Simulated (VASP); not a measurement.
# Si12CN16 (a cell with a defect) in VASP: notebook

The runs below take Si12CN16 (a cell with a defect) through single point, with PBE, r2SCAN.

Everything below comes from runs of VASP 6.6.1. Logs are shortened: lines on timing, memory, paths and dates and some standing lists are left out, and cuts for length are marked.

## (1) The cell of the first run

The cell holds a defect, 29 atoms: a = 7.663 Å, b = 7.663 Å, c = 5.852 Å, α = 90.00°, β = 90.00°, γ = 120.00°.

## (2) Single point, PBE

INCAR reads:

```
PREC = Accurate ; ENCUT = 520
EDIFF = 1E-7 ; ISMEAR = -1
SIGMA = 0.01 ; LREAL = Auto
LASPH = T ; NELM = 60
ALGO = Normal ; ISIF = 2
LWAVE = F ; LCHARG = F
GGA = PE ; NBANDS = 86
```

KPOINTS reads:

```
Automatic mesh
0
Gamma
  1 1 1
  0.25 0.25 0.25
```

POSCAR reads:

```
Si12CN16
1.0
    7.6633883300      0.0000000000      0.0000000000
   -3.8316941700      6.6366889800      0.0000000000
    0.0000000000      0.0000000000      5.8522780000
Si N C
12 16 1
Direct
    0.2351860154      0.8260729132      0.3768233498
    0.4053523412      0.2282808498      0.1276371355
    0.8279477244      0.5946403413      0.1273521183
    0.1808694258      0.4126614956      0.3763438784
    0.5939259496      0.7642669432      0.3755730674
    0.7702186778      0.1809094872      0.1395121694
    0.2305602785      0.8141583878      0.8765989927
    0.4054233570      0.2285082222      0.6292207923
    0.8281549528      0.5946385331      0.6278351780
    0.1433584126      0.3552640492      0.8758170750
    0.5769252372      0.7415902741      0.8755224888
    0.7693258780      0.1807782470      0.6140798506
    0.3376810844      0.6693776088      0.3737395934
    0.6656106142      0.3317964736      0.1318057686
    0.9714317098      0.6745030562      0.3776563588
    0.3060491411      0.9673346181      0.1242408512
    0.6664110059      0.6928353903      0.1277837451
    0.3265305443      0.2946185976      0.3784545095
    0.0280177315      0.3398916247      0.1412393601
    0.6975269345      0.0254500400      0.3762314436
    0.3223305459      0.6490072102      0.8730957415
    0.6656868329      0.3321005409      0.6277451276
    0.9681606498      0.6599673441      0.8776785723
    0.3064071939      0.9676918746      0.6301332575
    0.6659599425      0.6924620114      0.6236323702
    0.3484777776      0.3118128643      0.8783325057
    0.0271614094      0.3404539533      0.6106155586
    0.7401833327      0.0318687527      0.8758538128
   -0.0522342082      0.0629794467     -0.1219484105
```

Potentials or basis: VASP PAW PBE potentials, release 64 (Si, N, C).

On the command line:

```sh
$ cat potpaw_PBE.64/Si/POTCAR potpaw_PBE.64/N/POTCAR potpaw_PBE.64/C/POTCAR > POTCAR
$ mpirun -np 1 vasp_std > vasp.out
```

OUTCAR:

```text
PREC = Accurate
   ENCUT = 520
   EDIFF = 1E-7
   ISMEAR = -1
   LREAL = Auto
   LASPH = T
   NELM = 60
   ISIF = 2
   GGA = PE

 ion  position               nearest neighbor table
   1  0.235  0.826  0.377-  13 1.73  16 1.75  24 1.76  15 1.76   7 2.93   7 2.93   4 2.98   5 3.01
                             2 3.05   8 3.06   3 3.08   9 3.08
   2  0.405  0.228  0.128-  26 1.73  14 1.74  16 1.75  18 1.76   8 2.92   8 2.94   6 2.99  10 3.02
                             3 3.05   1 3.05   4 3.08   7 3.13
   3  0.828  0.595  0.127-  23 1.73  17 1.74  15 1.75  14 1.76   9 2.92   9 2.93   6 2.98   2 3.05
                            11 3.05   7 3.05   5 3.06   1 3.08
   4  0.181  0.413  0.376-  27 1.71  19 1.71  13 1.72  18 1.75  10 2.95  10 2.95   5 2.96   1 2.98
                             6 3.06  12 3.07   2 3.08   8 3.09
   5  0.594  0.764  0.376-  13 1.72  17 1.74  25 1.74  20 1.75  11 2.93  11 2.93   4 2.96   1 3.01
                             3 3.06   9 3.07   6 3.10  12 3.11
   6  0.770  0.181  0.140-  14 1.71  19 1.73  20 1.73  28 1.86  29 2.50  12 2.78  10 2.92   3 2.98
                             2 2.99   4 3.06  12 3.07   5 3.10
   7  0.231  0.814  0.877-  21 1.73  23 1.75  24 1.77  16 1.77   1 2.93   1 2.93  11 2.97   9 3.04
                             3 3.05   8 3.12   2 3.13
   8  0.405  0.229  0.629-  26 1.73  22 1.74  24 1.75  18 1.76   2 2.92   2 2.94  12 2.99  10 3.00
                             9 3.05   1 3.06   4 3.09   7 3.12
   9  0.828  0.595  0.628-  23 1.73  25 1.74  15 1.75  22 1.76   3 2.92   3 2.93  12 2.97  11 3.04
[... 7 lines left out ...]
  13  0.338  0.669  0.374-   4 1.72   5 1.72   1 1.73
  14  0.666  0.332  0.132-   6 1.71   2 1.74   3 1.76
  15  0.971  0.675  0.378-   9 1.75   3 1.75   1 1.76
  16  0.306  0.967  0.124-   2 1.75   1 1.75   7 1.77
  17  0.666  0.693  0.128-   5 1.74   3 1.74  11 1.75
  18  0.327  0.295  0.378-   4 1.75   8 1.76   2 1.76
  19  0.028  0.340  0.141-   4 1.71   6 1.73  10 1.76
  20  0.698  0.025  0.376-   6 1.73  12 1.73   5 1.75
  21  0.322  0.649  0.873-  11 1.71   7 1.73  10 1.97
  22  0.666  0.332  0.628-  12 1.70   8 1.74   9 1.76
  23  0.968  0.660  0.878-   3 1.73   9 1.73   7 1.75
  24  0.306  0.968  0.630-   8 1.75   1 1.76   7 1.77
  25  0.666  0.692  0.624-   5 1.74  11 1.74   9 1.74
  26  0.348  0.312  0.878-   8 1.73   2 1.73  10 1.76
  27  0.027  0.340  0.611-   4 1.71  12 1.73  10 1.76
  28  0.740  0.032  0.876-  29 1.49  12 1.86   6 1.86  11 1.93
  29  0.948  0.063  0.878-  28 1.49  10 1.98   6 2.50  12 2.51

  LATTYP: Found a hexagonal cell.
 ALAT       =     7.6633883300
 C/A-ratio  =     0.7636671597

  Lattice vectors:

 A1 = (   7.6633883300,   0.0000000000,   0.0000000000)
 A2 = (  -3.8316941700,   6.6366889800,   0.0000000000)
 A3 = (   0.0000000000,   0.0000000000,   5.8522780000)

Analysis of symmetry for initial positions (statically):
=====================================================================
 Subroutine PRICEL returns:
 Original cell was already a primitive cell.

 Routine SETGRP: Setting up the symmetry group for a
 hexagonal supercell.

[... 168 lines left out ...]
   ISMEAR =    -1;   SIGMA  =   0.01  broadening in eV -4-tet -1-fermi 0-gaus
   EFERMI_NEDOS =   21; number of points for ismear=-14 and -15
   IALGO  =     38    algorithm
   IMIX   =      4    mixing-type and parameters
     AMIX     =   0.40;   BMIX     =  1.00
     AMIX_MAG =   1.60;   BMIX_MAG =  1.00
  volume/ion in A,a.u.               =      10.26        69.26
  Fermi-wavevector in a.u.,A,eV,Ry     =   1.248438  2.359206 21.206013  1.558598
  Thomas-Fermi vector in A             =   2.382525
   LORBIT       =      0    0 simple, 1 ext, 2 COOP (PROOUT), +10 PAW based schemes
   GGA     = PE    functional components
   LHFCALC =     F    Hartree Fock is set to
   AEXX    =    0.0000 exact exchange contribution
   IVDW    =     0    specifies the selected vdW correction
   LEPSILON=     F    determine dielectric tensor
   LRPA    =     F    only Hartree local field effects (RPA)
 non-spin polarized calculation
  energy-cutoff  :      520.00
  volume of cell :      297.64
 maximum number of plane-waves:      8005
 NGX is ok and might be reduce to    60
   NGX = 29   NGY = 29   NGZ = 21

 number of electron     131.9999996 magnetization

 Free energy of the ion-electron system (eV)
  ---------------------------------------------------
  ext. energy  EPLUGINS =         0.00000000
  ---------------------------------------------------
  free energy    TOTEN  =      -230.82999915 eV

  energy without entropy =     -230.82999915  energy(sigma->0) =     -230.82999915

 E-fermi :   8.4899     XC(G=0): -10.9353

 val. band max:        8.2446660190   @ k =   0.5000  -0.2500   0.2500
 cond. band min:       8.7502759050   @ k =   0.5000  -0.2500   0.2500
 fundamental gap:      0.5056098860
 Fermi energy:         8.4899449327

 k-point     1 :       0.2500    0.2500    0.2500
  band No.  band energies     occupation
      1     -11.5508      2.00000
      2     -10.6130      2.00000
      3     -10.2135      2.00000
      4      -9.9252      2.00000
      5      -9.4914      2.00000
      6      -9.1496      2.00000
[... 475 lines left out ...]
     77      12.9224      0.00000
     78      13.0243      0.00000
 [bands above 78 left out]

------------------------ aborting loop because EDIFF is reached ----------------------------------------

  FORCE on cell =-STRESS in cart. coord.  units (eV):
  Direction    XX          YY          ZZ          XY          YZ          ZX
  --------------------------------------------------------------------------------------
  -------------------------------------------------------------------------------------
  Total        8.2805369     -0.0188049      7.6683278     -1.3785149     -0.4103550     -0.1768786
  in kB       44.5729968     -0.1012240     41.2775587     -7.4203567     -2.2088850     -0.9521134
  external PRESSURE =      28.5831105 kB  Pullay stress =       0.0000000 kB

 VOLUME and BASIS-vectors are now :
 -----------------------------------------------------------------------------
  energy-cutoff  :      520.00
  volume of cell :      297.64
      direct lattice vectors                 reciprocal lattice vectors
     7.663388330  0.000000000  0.000000000     0.130490582  0.075338772  0.000000000
    -3.831694170  6.636688980  0.000000000     0.000000000  0.150677545  0.000000000
     0.000000000  0.000000000  5.852278000     0.000000000  0.000000000  0.170873632

 POSITION                                       TOTAL-FORCE (eV/Angst)
 -----------------------------------------------------------------------------------
     -1.36294      5.48239      2.20527        -0.099690     -0.087587      0.026327
      2.23167      1.51503      0.74697        -0.067033      0.067876     -0.017107
      4.06641      3.94644      0.74530         0.072599     -0.026748     -0.035461
     -0.19512      2.73871      2.20247        -0.024326     -0.006093      0.049573
      1.62305      5.07220      2.19796         0.008773     -0.095240     -0.000028
      5.20929      1.20064      0.81646         0.049486      0.099664     -0.015553
[... 21 lines left out ...]
      5.55020      0.21150      5.12574        -0.140714      0.051646      0.042891
      7.02178      0.41797      5.13860         0.138814      0.073442      0.025935
 -----------------------------------------------------------------------------------
    total drift:                                0.003698      0.014412     -0.003265

  FREE ENERGIE OF THE ION-ELECTRON SYSTEM (eV)
  ---------------------------------------------------
  free  energy   TOTEN  =      -230.8299991467 eV

  energy  without entropy=     -230.8299991467  energy(sigma->0) =     -230.82999915
```

OSZICAR:

```text
N       E                     dE             d eps       ncg     rms          rms(c)
DAV:   1     0.621058808220E+03    0.62106E+03   -0.65922E+04  1032   0.143E+03
DAV:   2    -0.207906388150E+03   -0.82897E+03   -0.79849E+03  1306   0.300E+02
DAV:   3    -0.262208865968E+03   -0.54302E+02   -0.53908E+02  1200   0.805E+01
DAV:   4    -0.263339487707E+03   -0.11306E+01   -0.11256E+01  1320   0.119E+01
DAV:   5    -0.263368587902E+03   -0.29100E-01   -0.29069E-01  1232   0.184E+00    0.410E+01
DAV:   6    -0.231111989001E+03    0.32257E+02   -0.12510E+02  1208   0.330E+01    0.179E+01
DAV:   7    -0.230951026825E+03    0.16096E+00   -0.68053E+00  1320   0.835E+00    0.900E+00
DAV:   8    -0.230832307712E+03    0.11872E+00   -0.58826E-01  1240   0.289E+00    0.294E+00
DAV:   9    -0.230824905340E+03    0.74024E-02   -0.12222E-01  1248   0.152E+00    0.537E-01
DAV:  10    -0.230828106441E+03   -0.32011E-02   -0.26650E-02  1248   0.606E-01    0.365E-01
DAV:  11    -0.230829273694E+03   -0.11673E-02   -0.37609E-03  1248   0.275E-01    0.170E-01
DAV:  12    -0.230829875354E+03   -0.60166E-03   -0.93803E-04  1232   0.127E-01    0.597E-02
DAV:  13    -0.230829983981E+03   -0.10863E-03   -0.17771E-04  1264   0.515E-02    0.205E-02
DAV:  14    -0.230829993449E+03   -0.94676E-05   -0.31116E-05  1312   0.225E-02    0.824E-03
DAV:  15    -0.230829998048E+03   -0.45988E-05   -0.69992E-06  1184   0.103E-02    0.466E-03
DAV:  16    -0.230829998827E+03   -0.77880E-06   -0.15960E-06  1328   0.487E-03    0.225E-03
DAV:  17    -0.230829999056E+03   -0.22949E-06   -0.50877E-07  1160   0.285E-03    0.115E-03
DAV:  18    -0.230829999147E+03   -0.90467E-07   -0.11397E-07   888   0.133E-03
   1 F= -.23083000E+03 E0= -.23083000E+03  d E =-.576157E-11
```

Run time: 5.5 min. Hardware: 1 thread of Intel Xeon Platinum 8259CL at 2.50GHz (Skylake/Cascade Lake), shared host; peak memory 0.46 GiB.

What came out:

```yaml
Free_energy: -230.8300 eV
Pressure: 2.9 GPa
Largest_force: 0.196 eV/Å
Band_gap_on_the_k_mesh: 0.51 eV
```

Forces in eV/Å, atoms in the order of the input:
```
Si  -0.100 -0.088  0.026
Si  -0.067  0.068 -0.017
Si   0.073 -0.027 -0.035
Si  -0.024 -0.006  0.050
Si   0.009 -0.095  0.000
Si   0.049  0.100 -0.016
Si  -0.116 -0.088  0.048
Si  -0.036  0.093 -0.023
Si   0.040 -0.036  0.020
Si  -0.050 -0.003 -0.049
Si   0.059 -0.099  0.036
Si   0.153  0.112 -0.049
N   -0.017 -0.010  0.067
N    0.070  0.041 -0.051
N    0.106  0.088 -0.035
N    0.036 -0.081 -0.032
N   -0.113  0.004  0.011
N    0.043 -0.010 -0.059
N   -0.094 -0.093  0.013
N   -0.043  0.080  0.061
N   -0.066  0.028  0.108
N    0.004  0.000 -0.084
N    0.080  0.093 -0.026
N    0.031 -0.128 -0.047
N   -0.030  0.031  0.045
N    0.059 -0.046 -0.020
N   -0.054 -0.053 -0.010
N   -0.141  0.052  0.043
C    0.139  0.073  0.026
```

Stress tensor (GPa, compression positive):
```
 4.46 -0.74 -0.10
-0.74 -0.01 -0.22
-0.10 -0.22  4.13
```

Levels at points of the mesh, in eV from the valence-band top:
```tsv
k point	band 63	band 64	band 65	band 66	band 67	band 68	band 69	band 70
(0.25, 0.25, 0.25)	-2.29	-2.01	-1.74	-0.06	0.54	3.03	3.49	3.67
```

Caveat: the k points lie up to 1.07 Å⁻¹ apart.

## (3) Single point, r2SCAN

POSCAR reads:

```
Si12CN16
1.0
    7.6633883300      0.0000000000      0.0000000000
   -3.8316941700      6.6366889800      0.0000000000
    0.0000000000      0.0000000000      5.8522780000
Si N C
12 16 1
Direct
    0.2351860900      0.8260729600      0.3768233700
    0.4053523300      0.2282807900      0.1276370500
    0.8279476700      0.5946402700      0.1273521800
    0.1808693800      0.4126614900      0.3763438700
    0.5939259100      0.7642669000      0.3755731000
    0.7702187400      0.1809095000      0.1395121600
    0.2305603000      0.8141583100      0.8765989600
    0.4054232900      0.2285082100      0.6292207400
    0.8281549600      0.5946384900      0.6278351400
    0.1433583700      0.3552640100      0.8758170800
    0.5769252400      0.7415902900      0.8755224200
    0.7693258300      0.1807781900      0.6140798100
    0.3376810600      0.6693776800      0.3737396500
    0.6656105800      0.3317964900      0.1318057200
    0.9714317300      0.6745031000      0.3776563900
    0.3060491000      0.9673345600      0.1242408200
    0.6664110100      0.6928353600      0.1277837300
    0.3265304700      0.2946185500      0.3784545700
    0.0280176600      0.3398916000      0.1412393700
    0.6975269500      0.0254500700      0.3762313600
    0.3223306100      0.6490072100      0.8730956800
    0.6656868600      0.3321005500      0.6277450700
    0.9681605900      0.6599672900      0.8776785800
    0.3064072100      0.9676919100      0.6301333300
    0.6659599800      0.6924620100      0.6236323200
    0.3484777100      0.3118128200      0.8783324800
    0.0271614900      0.3404540100      0.6106154900
    0.7401833200      0.0318687600      0.8758538000
   -0.0522341200      0.0629794900     -0.1219484300
```

INCAR.step1 reads:

```
PREC = Accurate
ENCUT = 520
ISMEAR = -1
SIGMA = 0.01
LREAL = Auto
LASPH = True
NELM = 60
NBANDS = 86
GGA = PE
ALGO = Normal
EDIFF = 1E-4
LWAVE = True
LCHARG = False
```

INCAR.step2 reads:

```
PREC = Accurate
ENCUT = 520
EDIFF = 1E-7
ISMEAR = -1
SIGMA = 0.01
LREAL = Auto
LASPH = True
NELM = 60
ALGO = Normal
ISIF = 2
LWAVE = False
LCHARG = False
METAGGA = R2SCAN
LMIXTAU = True
NBANDS = 86
ISTART = 1
```

KPOINTS is that of step 2.

Potentials or basis: VASP PAW PBE potentials, release 64 (Si, N, C).

On the command line:

```sh
$ cat potpaw_PBE.64/Si/POTCAR potpaw_PBE.64/N/POTCAR potpaw_PBE.64/C/POTCAR > POTCAR
$ cp INCAR.step1 INCAR
$ mpirun -np 1 vasp_std > vasp.out
$ cp INCAR.step2 INCAR
$ mpirun -np 1 vasp_std > vasp.out
```

It took 13 min on 1 thread of Intel Xeon Platinum 8259CL at 2.50GHz (Skylake/Cascade Lake), shared host; peak memory 0.51 GiB.

Results (log left out):

| Property | Result |
| --- | --- |
| Free energy | -290.4731 eV |
| Pressure | -2.6 GPa |
| Largest force | 0.348 eV/Å |
| Band gap on the k mesh | 0.87 eV |

Forces on the atoms (eV/Å):
```
Si  -0.103 -0.148  0.021
Si  -0.026  0.071 -0.054
Si   0.033 -0.019 -0.067
Si  -0.110 -0.010  0.049
Si  -0.025 -0.102 -0.003
Si   0.086  0.257  0.036
Si  -0.157 -0.159  0.046
Si   0.007  0.097  0.012
Si   0.001 -0.032  0.050
Si  -0.059 -0.079 -0.047
Si   0.088 -0.139  0.034
Si   0.200  0.271 -0.089
N   -0.002 -0.013  0.079
N    0.113 -0.028 -0.052
N    0.081  0.042 -0.036
N    0.022 -0.114 -0.010
N   -0.164  0.021  0.007
N    0.091 -0.024 -0.062
N   -0.062 -0.153  0.018
N   -0.056  0.175  0.061
N    0.022  0.243  0.121
N    0.045 -0.072 -0.105
N    0.033  0.081 -0.028
N    0.014 -0.162 -0.066
N   -0.077  0.055  0.058
N    0.060 -0.199 -0.025
N   -0.015 -0.109 -0.017
N   -0.273  0.148  0.045
C    0.234  0.101  0.024
```

Stress tensor (GPa, compression positive):
```
-1.07 -0.87 -0.10
-0.87 -5.40 -0.23
-0.10 -0.23 -1.37
```

Levels at points of the mesh, in eV from the valence-band top:
| k point | band 63 | band 64 | band 65 | band 66 | band 67 | band 68 | band 69 | band 70 |
| --- | --- | --- | --- | --- | --- | --- | --- | --- |
| (0.25, 0.25, 0.25) | -2.39 | -2.12 | -1.82 | -0.06 | 0.91 | 3.57 | 4.03 | 4.23 |

Caveat: the k points lie up to 1.07 Å⁻¹ apart; the PAW data sets were made with another functional, which shifts forces and pressure a little.
